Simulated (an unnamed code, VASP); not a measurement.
## PbI2: VASP beside the unnamed code

Aim: how closely do two programs agree when they are given the same cell, functional and k mesh? The cell is taken from a series of runs on this material, whose earlier steps may have relaxed, scaled, displaced or heated it; both programs get it as it stands.

Calculated with the unnamed code; plane waves, with VASP 6.6.1 beside it; PBE0.

## Step 1: Starting point

Symmetry: P-3m1, No. 164, trigonal system. Conventional cell: a = 4.555 Å, b = 4.555 Å, c = 6.977 Å, α = 90.00°, β = 90.00°, γ = 120.00°. Pb has 6 I at 3.21 Å nearest. Nearest to I lie 3 Pb at 3.21 Å. Farther neighbours and most contacts between anions are not listed.

## Step 2: unnamed code: single point, PBE0

The unnamed code runs on its default PAW (the set named soft_2) files.

A single point takes one fixed geometry, so differences don't come from the geometry; what else differs is listed under the comparison.

Contents of input.yaml:

```yaml
crystal:
  lattice:
    - [4.555, 0.0, 0.0]
    - [-2.2775, 3.9447457142, 0.0]
    - [0.0, 0.0, 6.977]
  atoms:
    - { symbol: Pb, position: [0.0, 0.0, 0.0] }
    - { symbol: I, position: [0.3333333333, 0.6666666667, 0.265] }
    - { symbol: I, position: [0.6666666667, 0.3333333333, 0.735] }
kpoints:
  mp_grid: { grid: [6, 6, 2] }
  band_path:
    path:
      - [0.0, 0.0, 0.0]
      - [0.5, 0.0, 0.0]
      - [0.33333333, 0.33333333, 0.0]
      - [0.0, 0.0, 0.5]
      - [0.5, 0.0, 0.5]
      - [0.33333333, 0.33333333, 0.5]
    npoints: 1
hamiltonian:
  xc: pbe0
scf:
  occupations: { method: fixed }
  n_extra_bands: 5
output:
  eigenvalues: true
```

On the command line:

```console
$ dft run input.yaml --threads 3 --pin off --max-ram 92160MiB --backend cuda --devices 1 --max-vram 13GiB --events-out ev --progress --plain --runs-dir out
```

Numbers of over 12 decimals in the logs are rounded to 6 here.

The log of the run:

```text
scf.n_extra_bands = 5 over 24 filled bands (N_el = 48.0): the run solves 29 bands
GPUs: using 1 of 1 available (devices: 1).
Engine: dft, x86_64-unknown-linux-gnu
Pseudopotentials: kind: paw
Pseudopotential: Pb, paw, valence charge 14, recommended cutoff 420 eV (normal), Pb.paw
Pseudopotential: I, paw, valence charge 17, recommended cutoff 420 eV (normal), I.paw
Functional definition: PBE0
  parameter a = 0.25
  parameter kappa = 0.804
  parameter beta = 0.066725
  exchange = (1 - a)*pbe_x(kappa = kappa, mu = beta*pi^2/3) + a*exact_x
  correlation = pbe_c(beta = beta)
davidson cushion auto → on  (no smearing: the cushion is to keep the highest requested band from converging to the state above it; pin scf.eigensolver.cushion to override)
device memory: the entry about to start is reckoned to put 1.0 GiB on a device that reports 35.5 GiB free (of which the cap on the GPU budget leaves the run 13.0 GiB)
GPU FFT provider: cuFFT
GPU libraries: cuBLAS 13.8.2, cuFFT 12.4.0, cuSOLVER 12.3.4
Crystal: 3 atoms, lattice volume = 125.365 Å³
Basis set: ecut = 420 eV, 2453 PW (Γ)
Bands: 29, of which v1, the nominal top of the filled ones, is band 24 counted from 1 (23 counted from 0)
Symmetry: 12 space group operations
Space group: P-3m1 (ITA 164), of the structure as read, at distance tolerance 5.0e-5 Å
k-points: 14 of 72
Non-local potential: Pb, projectors of the file, l = 0: 2, l = 1: 2, l = 2: 2, l = 3: 2
Non-local potential: I, projectors of the file, l = 0: 2, l = 1: 2, l = 2: 2, l = 3: 2
PAW form: soft (Blöchl's): semilocal exchange-correlation on the pseudo side does not see the compensation charge
PAW frozen core: Pb, regenerated for the run's functional, and the local potential with it (the file was generated under x = pbe(κ = 0.804, μ = 0.219515), c = pbe(β = 0.066725))
PAW frozen core: I, regenerated for the run's functional, and the local potential with it (the file was generated under x = pbe(κ = 0.804, μ = 0.219515), c = pbe(β = 0.066725))
PAW one-centre angular grid: Pb, 590 points (default); XC on 64 Gauss nodes
PAW one-centre angular grid: I, 590 points (default); XC on 64 Gauss nodes
Initial density: superposition of atomic densities (neutral atoms: chi_scale 0, normalization atom), corrected by the library's trained network
Initial wavefunctions: pseudopotential atomic-orbital guess
GPU buffer pool allocated for 49152 grid points (all kernels)
GPU transforms: local potential and band sums: pruned to the plane-wave sphere, on 30×32×48
Functional: x = pbe(κ = 0.804, μ = 0.219515), c = pbe(β = 0.066725), warm-up for x = 0.75 pbe(κ = 0.804, μ = 0.219515) + 0.25 exact, c = pbe(β = 0.066725)
SCF iter   1: F=—  HF=-26934.179287 eV  |F-HF|=—  |Δ(HF+E_count)|=         —  Δρ=6.43e-4  dr2=4.97e-4  ethr=1.77e-3  ⟨swp⟩=11.5  Hψ=1791  notcnv=0
preconditioner: auto → none  [insulator: Δε(μ)=2.216 eV  Ē_g=13.448 eV  n_scr=22 (ndim 8)  ℏωp=17.5 eV  f_vac=0.121]
SCF iter   2: F=-26934.180603 eV  HF=-26934.180523 eV  |F-HF|=7.95e-5  |Δ(HF+E_count)|=   1.24e-3  Δρ=2.77e-4  dr2=1.12e-4  ethr=1.04e-6  ⟨swp⟩=7.1  Hψ=1790  notcnv=0  defer=28
SCF 1 stopped early in 2 iterations: F = -26934.180603 eV  dr2 = 1.12e-4
  greatest PAW one-centre occupation: 0.999 electrons in one spin orbital (limit 2), on the I atom at site 1 (counted from 0), in its partial waves of l = 2
device memory: the entry about to start is reckoned to put 1.4 GiB (of the 1.5 GiB reckoned in all, the device holds 0.1 GiB already) on a device that reports 34.2 GiB free (of which the cap on the GPU budget leaves the run 12.9 GiB)
GPU FFT provider: cuFFT
GPU libraries: cuBLAS 13.8.2, cuFFT 12.4.0, cuSOLVER 12.3.4
Initial density: handed on by an earlier stage of this run
Initial wavefunctions: those handed on with the density
GPU buffer pool allocated for 49152 grid points (all kernels)
GPU transforms: local potential and band sums: pruned to the plane-wave sphere, on 30×32×48
Functional: x = 0.75 pbe(κ = 0.804, μ = 0.219515) + 0.25 exact, c = pbe(β = 0.066725)
Exchange kernel: α = 0.2500, full range, Wigner–Seitz truncation, v(0) = 14386.9296 eV·Å³, q-mesh 6×6×2, nearest image of the exchange supercell L = 13.95 Å, pair-density grid 24×24×32, without the augmentation charges, whose exchange is taken in its separable form by FFT convolution over the k-point mesh (sized by the pseudopotential files, 27×27×48 at the most), smooth part of the exact exchange by density-matrix convolution in up to 4.28 GiB of GPU memory as planned if the GPU has room (build and FFT work areas not counted)
Frozen-core exchange: fock
SCF iter   1: F=—  HF=-26942.402059 eV  |F-HF|=—  |Δ(HF+E_count)|=         —  Δρ=3.63e-3  dr2=2.78e-2  ethr=2.33e-6  ⟨swp⟩=7.9  Hψ=2028  notcnv=0
preconditioner: auto → none  [insulator: Δε(μ)=3.557 eV  Ē_g=15.808 eV  n_scr=22 (ndim 8)  ℏωp=17.5 eV  f_vac=0.120]
SCF iter   2: F=—  HF=-26942.395087 eV  |F-HF|=—  |Δ(HF+E_count)|=   6.97e-3  Δρ=1.54e-3  dr2=7.89e-3  ethr=2.33e-6  ⟨swp⟩=5.0  Hψ=1542  notcnv=0
SCF iter   3: F=—  HF=-26942.393865 eV  |F-HF|=—  |Δ(HF+E_count)|=   1.22e-3  Δρ=6.10e-4  dr2=2.43e-3  ethr=2.33e-6  ⟨swp⟩=4.1  Hψ=1439  notcnv=0
SCF iter   4: F=—  HF=-26942.404463 eV  |F-HF|=—  |Δ(HF+E_count)|=   1.06e-2  Δρ=7.97e-4  dr2=1.14e-3  ethr=1.65e-6  ⟨swp⟩=4.0  Hψ=1421  notcnv=0
SCF iter   5: F=—  HF=-26942.404191 eV  |F-HF|=—  |Δ(HF+E_count)|=   2.72e-4  Δρ=3.65e-4  dr2=2.78e-4  ethr=1.65e-6  ⟨swp⟩=3.0  Hψ=921  notcnv=0
iter 6 solved again at ethr=2.14e-8 eV; its pass at ethr=4.17e-7 eV (dr2=1.03e-5 eV) is discarded
SCF iter   6: F=—  HF=-26942.404136 eV  |F-HF|=—  |Δ(HF+E_count)|=   5.49e-5  Δρ=8.10e-5  dr2=4.36e-5  ethr=2.14e-8  ⟨swp⟩=3.4  Hψ=2002  notcnv=0
SCF iter   7: F=—  HF=-26942.404375 eV  |F-HF|=—  |Δ(HF+E_count)|=   2.38e-4  Δρ=8.82e-5  dr2=1.48e-5  ethr=2.09e-8  ⟨swp⟩=4.1  Hψ=1422  notcnv=0
SCF iter   8: F=-26942.404370 eV  HF=-26942.404370 eV  |F-HF|=5.46e-8  |Δ(HF+E_count)|=   4.34e-6  Δρ=1.24e-5  dr2=1.34e-6  ethr=2.09e-8  ⟨swp⟩=3.6  Hψ=1066  notcnv=0
SCF 2 stopped early in 8 iterations: F = -26942.404370 eV  dr2 = 1.34e-6
  greatest PAW one-centre occupation: 0.999 electrons in one spin orbital (limit 2), on the I atom at site 2 (counted from 0), in its partial waves of l = 2
hybrid outer 1: dexx = +1.226e-2 eV, tail = 3.03e-5 eV
GPU FFT provider: cuFFT
GPU libraries: cuBLAS 13.8.2, cuFFT 12.4.0, cuSOLVER 12.3.4
GPU buffer pool allocated for 49152 grid points (all kernels)
GPU transforms: local potential and band sums: pruned to the plane-wave sphere, on 30×32×48
Exchange kernel: α = 0.2500, full range, Wigner–Seitz truncation, v(0) = 14386.9296 eV·Å³, q-mesh 6×6×2, nearest image of the exchange supercell L = 13.95 Å, pair-density grid 24×24×32, without the augmentation charges, whose exchange is taken in its separable form by FFT convolution over the k-point mesh (sized by the pseudopotential files, 27×27×48 at the most), smooth part of the exact exchange by density-matrix convolution in up to 4.28 GiB of GPU memory as planned if the GPU has room (build and FFT work areas not counted)
Frozen-core exchange: fock
SCF iter   1: F=—  HF=-26942.404136 eV  |F-HF|=—  |Δ(HF+E_count)|=         —  Δρ=3.24e-5  dr2=2.42e-6  ethr=3.15e-7  ⟨swp⟩=2.2  Hψ=901  notcnv=0
preconditioner: auto → none  [insulator: Δε(μ)=3.556 eV  Ē_g=15.818 eV  n_scr=22 (ndim 8)  ℏωp=17.5 eV  f_vac=0.122]
iter 2 solved again at ethr=1.26e-10 eV; its pass at ethr=4.25e-9 eV (dr2=6.07e-8 eV) is discarded
SCF iter   2: F=—  HF=-26942.404136 eV  |F-HF|=—  |Δ(HF+E_count)|=  7.93e-10  Δρ=8.94e-6  dr2=1.11e-7  ethr=1.26e-10  ⟨swp⟩=3.6  Hψ=2429  notcnv=0
SCF iter   3: F=-26942.404136 eV  HF=-26942.404136 eV  |F-HF|=2.41e-9  |Δ(HF+E_count)|=   7.03e-9  Δρ=2.67e-6  dr2=5.00e-8  ethr=1.26e-10  ⟨swp⟩=3.9  Hψ=1147  notcnv=0
SCF 3 converged in 3 iterations: F = -26942.404136 eV  dr2 = 5.00e-8
hybrid outer 2: dexx = +3.464e-7 eV, tail = 1.19e-7 eV, Δε = 2.90e-3 eV (about 2.53e-4 eV left of the loop's levels)
device memory: the entry about to start is reckoned to put 0.6 GiB on a device that reports 32.8 GiB free (of which the cap on the GPU budget leaves the run 13.0 GiB)
NSCF: frozen V_eff on 6 k-points
hybrid SCF converged: 2 outer / 11 inner (+2 warm-up), last move |dexx| = 3.46e-7 eV, tail = 1.19e-7 eV
Stability not checked: this state was not tested for a lower state beside it, because the functional holds exact exchange (a hybrid, or Hartree-Fock), whose exchange loop this test does not read (fock_operator; see scf.lower_state_search)
Free energy (F): -26942.404137 eV
Frozen-core exchange: fock
Harris-Foulkes:  -26942.404137 eV  (|F-HF|=2.41e-9)
Internal energy: -26942.404137 eV  (E = F + TS)
E sigma→0 (E₀):  -26942.404137 eV
Fermi energy:    4.336151 eV
--- Per-component energies (eV) ---
  E_band       = -988.647452
  E_kinetic    = 663.128550
  E_local      = -5491.541914  (includes V_loc(G=0)·N_el)
  E_nonlocal   = 167.697377
  E_hartree    = 2671.399217
  E_xc         = -367.394396
  E_vxc        = -300.816291  (∫ρ·V_xc dr)
  E_exx        = -151.475709  (= α·E_x^exact, valence–valence)
  E_paw        = -20002.202115  (= ΣΔE_a)
  E_vpaw       = -1066.966197  (= ΣTr[D̂ρ^β])
  E_aug_tail   = 0.000034  (compensation charges beyond the density's cutoff)
  E_ewald      = -4431.685384
  E_core_change = -0.329796  (= ΣΔE_core)
  E_smearing   = -0.000000  (= −TS)
  E_closure    = -0.000000  (closes the sum)
  Σ components = -26942.404137   (vs F -26942.404137, Δ=-3.64e-12)
--- Band table (eV; the first three rows and the last of 14) ---
  k-point 0: bands = [... 20 lower, 3.0994, 3.1863, 3.1863, 3.4440, 8.1307, 9.0770, 9.0770, 12.2239, ... 1 higher]
  k-point 1: bands = [... 20 lower, 2.9327, 3.3812, 3.3812, 4.3362, 7.8915, 8.8661, 8.8661, 12.2289, ... 1 higher]
  k-point 2: bands = [... 20 lower, 2.5985, 3.3959, 3.5158, 4.0576, 8.5151, 8.9823, 9.2570, 12.1769, ... 1 higher]
  k-point 13: bands = [... 20 lower, 1.2697, 3.3627, 3.3627, 4.2237, 9.1056, 9.1056, 9.9733, 12.8838, ... 1 higher]
```

It took 25 s on 1 × NVIDIA H100 80GB HBM3 (shared by up to 6 runs) with 3 threads of AMD EPYC 7R13 (Zen 3), shared host; peak memory 1.5 GiB.

Reading the cycles: dr2 is the Hartree energy of the density residual (eV), the measure of convergence; HF is the Harris–Foulkes estimate of the energy, which meets the free energy F at convergence.

(Continued in part 2 of 2.)

[Lines on the potential files, build, host, timing and source positions are cut from VASP's logs without a mark.]

[Logs are printed without paths, hosts, clocks, repeated set-up lines and the standing remarks that a program may print on its own settings, such as how far it seeks lower states.]

[Hosts, paths, dates, database ids (printed as entryN), source tags and the programs' standing remarks are cut or masked in the printed files.]

[VASP runs that did not converge can be left out without a line of their own.]
